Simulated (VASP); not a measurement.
A run of VASP 6.6.1:

Contents of INCAR:

```
SYSTEM = RbIO3
  ALGO = Fast
  EDIFF = 1E-6
  ENCUT = 520
  GGA = CA
  ISIF = 2
  ISMEAR = 0
  LASPH = .TRUE.
  LCHARG = .TRUE.
  LELF = .TRUE.
  LREAL = .FALSE.
  LVHAR = .TRUE.
  LWAVE = .FALSE.
  NBANDS = 25
  NELM = 100
  PREC = Accurate
  SIGMA = 0.05
```

KPOINTS

```
k-points
0
G
  6 6 6
  0 0 0
```

The input POSCAR:

```
RbIO3
1.0
    3.1877289266      1.8404361539      2.6221107206
   -3.1877289266      1.8404361539      2.6221107206
    0.0000000000     -3.6808723078      2.6221107206
Rb I O
1 1 3
Direct
    0.5156429500      0.5156429500      0.5156429500
    0.0010502000      0.0010502000      0.0010502000
    0.0365325900      0.6019416700      0.0365325900
    0.0365325900      0.0365325900      0.6019416700
    0.6019416700      0.0365325900      0.0365325900
```

Potentials or basis: VASP PAW LDA potentials, release 64 (Rb_sv, I, O).

Launch:

```console
$ cat potpaw_LDA.64/Rb_sv/POTCAR potpaw_LDA.64/I/POTCAR potpaw_LDA.64/O/POTCAR > POTCAR
$ mpirun -np 1 vasp_std > vasp.out
```

Hardware: 1 thread of Intel(R) Xeon(R) Platinum 8488C (Sapphire Rapids) (shared host).

Problem. How long does it take, and how much memory?

Solution. It took 90 s on 1 thread of Intel(R) Xeon(R) Platinum 8488C (Sapphire Rapids), with other jobs on the host, peak memory 0.22 GiB. Counts: scf iterations 17, k points 32.
